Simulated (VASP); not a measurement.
# LiMg (P4/mmm) in VASP: a series of runs

Runs on LiMg. Level: r2SCAN. Tasks: single point.

Everything below comes from runs of VASP 6.6.1. Logs are shortened: lines on timing, memory, paths and dates and some standing lists are left out, and cuts for length are marked.

## Step 1: The cell of the first run

The structure is tetragonal, space group P4/mmm (No. 123). The conventional cell has a = 3.295 Å, b = 3.295 Å, c = 3.512 Å, α = 90.00°, β = 90.00°, γ = 90.00°. Li (site symmetry 4/mmm) has 8 Mg at 2.92 Å and 6 Li at 3.29 to 3.51 Å within 3.8 Å. Mg (site symmetry 4/mmm) has 8 Li at 2.92 Å and 6 Mg at 3.29 to 3.51 Å within 3.8 Å.

## Step 2: Single point, r2SCAN (biaxial strain in the a-b plane: -4.0 %)

POSCAR

```
LiMg
1.0
    3.2946871332      0.0000000000      0.0000000000
    0.0000000000      3.2946871332      0.0000000000
    0.0000000000      0.0000000000      3.5119873677
Li Mg
1 1
Direct
    0.0000000000      0.0000000000      0.0000000000
    0.5000000000      0.5000000000      0.5000000000
```

INCAR.step1

```
SYSTEM = LiMg
PREC = Accurate ; ENCUT = 520
ISMEAR = 0 ; SIGMA = 0.1
LREAL = .False. ; LASPH = .True.
NELM = 60 ; NBANDS = 10
GGA = PE ; ALGO = Normal
EDIFF = 1E-4 ; LWAVE = .True.
LCHARG = .False.
```

INCAR.step2

```
SYSTEM = LiMg
PREC = Accurate ; ENCUT = 520
EDIFF = 1E-7 ; ISMEAR = 0
SIGMA = 0.1 ; LREAL = .False.
LASPH = .True. ; NELM = 60
ALGO = Normal ; ISIF = 2
LWAVE = .False. ; LCHARG = .True.
METAGGA = R2SCAN ; LMIXTAU = .True.
LELF = .True. ; LVHAR = .True.
NBANDS = 10 ; ISTART = 1
```

KPOINTS

```
regular mesh
0
Gamma
  12 12 12
  0 0 0
```

Potentials or basis: VASP PAW PBE potentials, release 64 (Li_sv, Mg).

Started as:

```bash
$ cat potpaw_PBE.64/Li_sv/POTCAR potpaw_PBE.64/Mg/POTCAR > POTCAR
$ cp INCAR.step1 INCAR
$ mpirun -np 1 vasp_std > vasp.out
$ cp INCAR.step2 INCAR
$ mpirun -np 1 vasp_std > vasp.out
```

OUTCAR:

```text
SYSTEM = LiMg
   PREC = Accurate
   ENCUT = 520
   EDIFF = 1E-7
   ISMEAR = 0
   LREAL = .False.
   LASPH = .True.
   NELM = 60
   ISIF = 2
   METAGGA = R2SCAN
   ISTART = 1

 ion  position               nearest neighbor table
   1  0.000  0.000  0.000-   2 2.92   2 2.92   2 2.92   2 2.92   2 2.92   2 2.92   2 2.92   2 2.92

   2  0.500  0.500  0.500-   1 2.92   1 2.92   1 2.92   1 2.92   1 2.92   1 2.92   1 2.92   1 2.92

  LATTYP: Found a simple tetragonal cell.
 ALAT       =     3.2946871332
 C/A-ratio  =     1.0659547404

  Lattice vectors:

 A1 = (   3.2946871332,   0.0000000000,   0.0000000000)
 A2 = (   0.0000000000,   3.2946871332,   0.0000000000)
 A3 = (   0.0000000000,   0.0000000000,   3.5119873677)

Analysis of symmetry for initial positions (statically):
=====================================================================
 Subroutine PRICEL returns:
 Original cell was already a primitive cell.

 Routine SETGRP: Setting up the symmetry group for a
 simple tetragonal supercell.

 Subroutine GETGRP returns: Found 16 space group operations
 (whereof 16 operations were pure point group operations)
 out of a pool of 16 trial point group operations.

The static configuration has the point symmetry D_4h.

Analysis of symmetry for dynamics (positions and initial velocities):
=====================================================================
 Subroutine PRICEL returns:
 Original cell was already a primitive cell.

 Routine SETGRP: Setting up the symmetry group for a
 simple tetragonal supercell.

 Subroutine GETGRP returns: Found 16 space group operations
 (whereof 16 operations were pure point group operations)
 out of a pool of 16 trial point group operations.

The dynamic configuration has the point symmetry D_4h.

 Subroutine INISYM returns: Found 16 space group operations
 (whereof 16 operations are pure point group operations),
 and found     1 'primitive' translations

----------------------------------------------------------------------------------------

                                     Primitive cell

  volume of cell :      38.1225

  direct lattice vectors                    reciprocal lattice vectors
     3.294687133  0.000000000  0.000000000     0.303518956  0.000000000  0.000000000
     0.000000000  3.294687133  0.000000000     0.000000000  0.303518956  0.000000000
     0.000000000  0.000000000  3.511987368     0.000000000  0.000000000  0.284739065

  length of vectors
     3.294687133  3.294687133  3.511987368     0.303518956  0.303518956  0.284739065

  position of ions in fractional coordinates (direct lattice)
     0.000000000  0.000000000  0.000000000
     0.500000000  0.500000000  0.500000000

  ion indices of the primitive-cell ions
   primitive index   ion index
                 1           1
                 2           2

----------------------------------------------------------------------------------------

 KPOINTS: regular mesh

Automatic generation of k-mesh.
 Grid dimensions read from file:
 generate k-points for:   12   12   12

 Generating k-lattice:

  Cartesian coordinates                     Fractional coordinates (reciprocal lattice)
     0.025293246  0.000000000  0.000000000     0.083333333  0.000000000  0.000000000
     0.000000000  0.025293246  0.000000000     0.000000000  0.083333333  0.000000000
     0.000000000  0.000000000  0.023728255     0.000000000  0.000000000  0.083333333

  Length of vectors
     0.025293246  0.025293246  0.023728255

  Shift w.r.t. Gamma in fractional coordinates (k-lattice)
     0.000000000  0.000000000  0.000000000

 Subroutine IBZKPT returns following result:
 ===========================================

 Found    196 irreducible k-points:

 Following reciprocal coordinates:
            Coordinates               Weight
  0.000000  0.000000  0.000000      1.000000
  0.083333  0.000000  0.000000      4.000000
  0.166667  0.000000  0.000000      4.000000
  0.250000  0.000000  0.000000      4.000000
  0.333333  0.000000  0.000000      4.000000
  0.416667  0.000000  0.000000      4.000000
[... 16 lines left out ...]
  0.333333  0.333333  0.000000      4.000000
  0.416667  0.333333  0.000000      8.000000
 [... further k-points ...]
   k-points           NKPTS =    196   k-points in BZ     NKDIM =    196   number of bands    NBANDS=     10
   number of dos      NEDOS =    301   number of ions     NIONS =      2
   total plane-waves  NPLWV =  21952
   dimension x,y,z NGX =    28 NGY =   28 NGZ =   28
   dimension x,y,z NGXF=    56 NGYF=   56 NGZF=   56
   ions per type =               1   1
   NGX,Y,Z   is equivalent  to a cutoff of  14.13, 14.13, 13.25 a.u.
   NGXF,Y,Z  is equivalent  to a cutoff of  28.26, 28.26, 26.51 a.u.
 SYSTEM =  LiMg
   PREC   = accura    normal or accurate (medium, high low for compatibility)
   ISTART =      1    job   : 0-new  1-cont  2-samecut
   ICHARG =      0    charge: 1-file 2-atom 10-const
   ISPIN  =      1    spin polarized calculation?
[... 68 lines left out ...]
      6       8.3503      0.00000
      7       8.7786      0.00000
      8      15.7170      0.00000
      9      19.6142      0.00000
     10      19.6142      0.00000

 k-point     2 :       0.0833    0.0000    0.0000
  band No.  band energies     occupation
      1     -45.5109      2.00000
      2      -3.9761      2.00000
      3       6.5977      0.00000
      4       6.7473      0.00000
      5       8.1793      0.00000
      6       8.4416      0.00000
      7      10.3395      0.00000
      8      15.8610      0.00000
      9      17.9816      0.00000
     10      19.3793      0.00000

 k-point     3 :       0.1667    0.0000    0.0000
  band No.  band energies     occupation
      1     -45.5103      2.00000
      2      -3.7060      2.00000
      3       4.8773      0.00000
      4       7.0246      0.00000
      5       8.4652      0.00000
      6       8.7146      0.00000
      7      11.9745      0.00000
      8      16.1169      0.00000
      9      16.2571      0.00000
     10      17.6874      0.00000

 k-point     4 :       0.2500    0.0000    0.0000
  band No.  band energies     occupation
      1     -45.5096      2.00000
      2      -3.2601      2.00000
      3       3.2718      0.00000
      4       7.4846      0.00000
      5       8.9473      0.00000
      6       9.1663      0.00000
      7      13.1968      0.00000
      8      14.3729      0.00000
      9      16.0060      0.00000
     10      16.0824      0.00000

 k-point     5 :       0.3333    0.0000    0.0000
  band No.  band energies     occupation
      1     -45.5088      2.00000
      2      -2.6492      2.00000
      3       1.8226      1.99131
      4       8.1199      0.00000
      5       9.6038      0.00000
      6       9.7867      0.00000
      7      12.8069      0.00000
      8      13.9421      0.00000
      9      14.4801      0.00000
     10      14.7251      0.00000

 k-point     6 :       0.4167    0.0000    0.0000
  band No.  band energies     occupation
      1     -45.5082      2.00000
      2      -1.9127      2.00000
      3       0.5808      2.00000
      4       8.8975      0.00000
      5      10.3700      0.00000
      6      10.5329      0.00000
      7      11.4676      0.00000
      8      13.1844      0.00000
      9      13.4062      0.00000
     10      14.3772      0.00000
[... 183 lines left out ...]
 k-point    21 :       0.4167    0.2500    0.0000
  band No.  band energies     occupation
      1     -45.5067      2.00000
      2      -1.0717      2.00000
      3       1.2313      2.00000
      4       5.9477      0.00000
      5       8.1197      0.00000
      6       9.7615      0.00000
      7      12.2831      0.00000
      8      12.4902      0.00000
      9      14.6661      0.00000
     10      16.7108      0.00000

 k-point    22 :       0.5000    0.2500    0.0000
  band No.  band energies     occupation
      1     -45.5065      2.00000
      2      -0.4824      2.00000
      3       0.4997      2.00000
      4       6.7590      0.00000
      5       7.1029      0.00000
      6      10.3822      0.00000
      7      11.4750      0.00000
      8      12.7685      0.00000
      9      14.3639      0.00000
     10      17.6725      0.00000

 k-point    23 :       0.3333    0.3333    0.0000
  band No.  band energies     occupation
      1     -45.5065      2.00000
      2      -1.2046      2.00000
      3       2.3605      0.00000
      4       4.4217      0.00000
      5       7.9861      0.00000
      6       9.6182      0.00000
      7      12.5032      0.00000
      8      14.1839      0.00000
      9      14.3968      0.00000
     10      14.9531      0.00000

 k-point    24 :       0.4167    0.3333    0.0000
  band No.  band energies     occupation
      1     -45.5060      2.00000
      2      -0.4386      2.00000
      3       1.6352      2.00000
      4       4.6377      0.00000
      5       6.6945      0.00000
      6      10.4259      0.00000
      7      12.9176      0.00000
      8      13.0413      0.00000
      9      14.5918      0.00000
     10      15.1229      0.00000

 [... further k-points ...]

------------------------ aborting loop because EDIFF is reached ----------------------------------------

  FORCE on cell =-STRESS in cart. coord.  units (eV):
  Direction    XX          YY          ZZ          XY          YZ          ZX
  --------------------------------------------------------------------------------------
  -------------------------------------------------------------------------------------
  Total        0.4037770      0.4037770      0.2122143      0.0000000     -0.0000000      0.0000000
  in kB       16.9695699     16.9695699      8.9187494      0.0000000     -0.0000000      0.0000000
  external PRESSURE =      14.2859631 kB  Pullay stress =       0.0000000 kB

 VOLUME and BASIS-vectors are now :
 -----------------------------------------------------------------------------
  energy-cutoff  :      520.00
  volume of cell :       38.12
      direct lattice vectors                 reciprocal lattice vectors
     3.294687133  0.000000000  0.000000000     0.303518956  0.000000000  0.000000000
     0.000000000  3.294687133  0.000000000     0.000000000  0.303518956  0.000000000
     0.000000000  0.000000000  3.511987368     0.000000000  0.000000000  0.284739065

 POSITION                                       TOTAL-FORCE (eV/Angst)
 -----------------------------------------------------------------------------------
      0.00000      0.00000      0.00000         0.000000      0.000000      0.000000
      1.64734      1.64734      1.75599         0.000000      0.000000      0.000000
 -----------------------------------------------------------------------------------
    total drift:                               -0.000000     -0.000000     -0.000000

  FREE ENERGIE OF THE ION-ELECTRON SYSTEM (eV)
  ---------------------------------------------------
  free  energy   TOTEN  =        -6.6335919918 eV

  energy  without entropy=       -6.6296811157  energy(sigma->0) =       -6.63163655
```

Run time: 4.4 min. Hardware: 1 thread of Intel Xeon Platinum 8488C (Sapphire Rapids), shared host; peak memory 0.22 GiB.

What came out:

| Quantity | Value |
| --- | --- |
| Free energy | -6.6336 eV |
| Band gap on the k mesh | zero (an odd number of electrons rules out a gap without spin polarisation) |

Levels at points of the mesh, in eV from the Fermi level:
```csv
k point,band 1,band 2,band 3,band 4,band 5,band 6,band 7
"(0.00, 0.00, 0.00)",-47.52,-6.07,4.65,5.88,6.34,6.34,6.77
"(0.50, 0.00, 0.00)",-47.52,-3.39,-2.13,7.47,8.69,8.85,9.05
"(0.50, 0.50, 0.00)",-47.51,-0.42,-0.42,1.05,2.56,10.67,11.59
"(0.00, 0.00, 0.50)",-47.52,-3.88,-2.38,8.74,8.74,9.10,9.95
"(0.50, 0.00, 0.50)",-47.51,-0.83,-0.71,0.44,2.33,11.77,12.76
"(0.50, 0.50, 0.50)",-47.51,2.51,2.51,2.53,2.81,2.81,3.12
```

Caveat: the cell differs from its parent crystal (biaxial strain in the a-b plane: -4.0 %); the cutoff is under 1.25 times the usual one of these potentials, so pressure, stress and relaxed cells hold a basis-set (Pulay) error; the PAW data sets were made with another functional, which shifts forces and pressure a little.

## Step 3: Single point, r2SCAN (biaxial strain in the a-b plane: -2.0 %)

POSCAR

```
LiMg
1.0
    3.3633264485      0.0000000000      0.0000000000
    0.0000000000      3.3633264485      0.0000000000
    0.0000000000      0.0000000000      3.4708312658
Li Mg
1 1
Direct
    0.0000000000      0.0000000000      0.0000000000
    0.5000000000      0.5000000000      0.5000000000
```

INCAR.step1

```
SYSTEM = LiMg
PREC = Accurate ; ENCUT = 520
ISMEAR = 0 ; SIGMA = 0.1
LREAL = .FALSE. ; LASPH = .TRUE.
NELM = 100 ; NBANDS = 10
GGA = PE ; ALGO = Normal
EDIFF = 1E-4 ; LWAVE = .TRUE.
LCHARG = .FALSE.
```

INCAR.step2

```
SYSTEM = LiMg
PREC = Accurate ; ENCUT = 520
EDIFF = 1E-6 ; ISMEAR = 0
SIGMA = 0.1 ; LREAL = .FALSE.
LASPH = .TRUE. ; NELM = 100
ALGO = Normal ; ISIF = 2
LWAVE = .FALSE. ; LCHARG = .TRUE.
METAGGA = R2SCAN ; LMIXTAU = .TRUE.
LELF = .TRUE. ; LVHAR = .TRUE.
NBANDS = 10 ; ISTART = 1
```

KPOINTS

```
regular mesh
0
G
  12 12 12
  0 0 0
```

Potentials or basis: VASP PAW PBE potentials, release 64 (Li_sv, Mg).

Started as:

```bash
$ cat potpaw_PBE.64/Li_sv/POTCAR potpaw_PBE.64/Mg/POTCAR > POTCAR
$ cp INCAR.step1 INCAR
$ mpirun -np 1 vasp_std > vasp.out
$ cp INCAR.step2 INCAR
$ mpirun -np 1 vasp_std > vasp.out
```

Wall time 2.6 min (1 thread of Intel Xeon Platinum 8488C (Sapphire Rapids), shared host); peak memory 0.22 GiB.

The run converged. Its results:

| Quantity | Value |
| --- | --- |
| Free energy | -6.6437 eV |
| Band gap on the k mesh | zero (an odd number of electrons rules out a gap without spin polarisation) |

Levels at points of the mesh, in eV from the Fermi level:
| k point | band 1 | band 2 | band 3 | band 4 | band 5 | band 6 | band 7 |
| --- | --- | --- | --- | --- | --- | --- | --- |
| (0.00, 0.00, 0.00) | -47.56 | -5.99 | 5.09 | 5.92 | 5.92 | 6.06 | 6.48 |
| (0.50, 0.00, 0.00) | -47.56 | -3.43 | -2.15 | 7.80 | 8.57 | 8.86 | 8.96 |
| (0.50, 0.50, 0.00) | -47.55 | -0.53 | -0.53 | 0.76 | 2.43 | 10.82 | 11.81 |
| (0.00, 0.00, 0.50) | -47.56 | -3.68 | -2.27 | 8.42 | 8.42 | 8.94 | 9.58 |
| (0.50, 0.00, 0.50) | -47.56 | -0.73 | -0.67 | 0.46 | 2.31 | 11.35 | 12.39 |
| (0.50, 0.50, 0.50) | -47.55 | 2.49 | 2.49 | 2.50 | 2.78 | 2.78 | 2.94 |

Caveat: the cell differs from its parent crystal (biaxial strain in the a-b plane: -2.0 %); the cutoff is under 1.25 times the usual one of these potentials, so pressure, stress and relaxed cells hold a basis-set (Pulay) error; the PAW data sets were made with another functional, which shifts forces and pressure a little.

## Step 4: Single point, r2SCAN (biaxial strain in the a-b plane: -2.0 %, then relaxed in part)

Edit POSCAR of step 3 so:

```diff
@@ -4,3 +4,3 @@
     0.0000000000      3.3633264485      0.0000000000
-    0.0000000000      0.0000000000      3.4708312658
+    0.0000000000      0.0000000000      3.5371436940
 Li Mg
```

INCAR.step1

```
PREC = Accurate ; ENCUT = 520
ISMEAR = 0 ; SIGMA = 0.1
LREAL = False ; LASPH = True
NELM = 80 ; NBANDS = 10
GGA = PE ; ALGO = Normal
EDIFF = 1E-4 ; LWAVE = True
LCHARG = False
```

INCAR.step2

```
PREC = Accurate ; ENCUT = 520
EDIFF = 1E-6 ; ISMEAR = 0
SIGMA = 0.1 ; LREAL = False
LASPH = True ; NELM = 80
ALGO = Normal ; ISIF = 2
LWAVE = False ; LCHARG = False
METAGGA = R2SCAN ; LMIXTAU = True
NBANDS = 10 ; ISTART = 1
```

KPOINTS

```
Automatic mesh
0
Gamma
  12 12 12
```

Started as:

```bash
$ cat potpaw_PBE.64/Li_sv/POTCAR potpaw_PBE.64/Mg/POTCAR > POTCAR
$ cp INCAR.step1 INCAR
$ mpirun -np 1 vasp_std > vasp.out
$ cp INCAR.step2 INCAR
$ mpirun -np 1 vasp_std > vasp.out
```

Run time: 5.4 min. Hardware: 1 thread of Intel Xeon Platinum 8488C (Sapphire Rapids), shared host; peak memory 0.22 GiB.

It converged, with:

```
Free energy            : -6.6443 eV
Band gap on the k mesh : zero (an odd number of electrons rules out a gap without spin polarisation)
```

Levels at points of the mesh, in eV from the Fermi level:
```tsv
k point	band 1	band 2	band 3	band 4	band 5	band 6	band 7	band 8
(0.00, 0.00, 0.00)	-47.58	-5.94	4.71	5.88	6.01	6.01	6.55	12.98
(0.50, 0.00, 0.00)	-47.58	-3.36	-2.11	7.47	8.55	8.68	8.71	9.91
(0.50, 0.50, 0.00)	-47.58	-0.45	-0.45	0.84	2.44	10.51	11.46	11.46
(0.00, 0.00, 0.50)	-47.58	-3.74	-2.30	8.44	8.44	8.88	9.52	9.52
(0.50, 0.00, 0.50)	-47.58	-0.76	-0.67	0.36	2.26	11.34	12.37	12.57
(0.50, 0.50, 0.50)	-47.57	2.49	2.49	2.51	2.71	2.71	2.96	5.40
```

Caveat: the cell differs from its parent crystal (biaxial strain in the a-b plane: -2.0 %, then relaxed in part); the cutoff is under 1.25 times the usual one of these potentials, so pressure, stress and relaxed cells hold a basis-set (Pulay) error; the PAW data sets were made with another functional, which shifts forces and pressure a little.

## Step 5: The runs side by side

| cell | gap on the mesh (eV) |
| --- | --- |
| a = 3.295, b = 3.295, c = 3.512 Å, 2 atoms | none |
| a = 3.363, b = 3.363, c = 3.471 Å, 2 atoms | none |
| a = 3.363, b = 3.363, c = 3.537 Å, 2 atoms | none |

Alike in all rows: task single point; level r2SCAN; potentials or basis VASP PAW PBE potentials, release 64 (Li_sv, Mg); no spin polarisation; k mesh 12 × 12 × 12; cutoff (eV) 520; smearing gaussian 0.1 eV.

Caveats: the cutoff is under 1.25 times the usual one of these potentials, so pressure, stress and relaxed cells hold a basis-set (Pulay) error; the PAW data sets were made with another functional, which shifts forces and pressure a little.

Absolute energies hang on the potentials; compare differences alone.
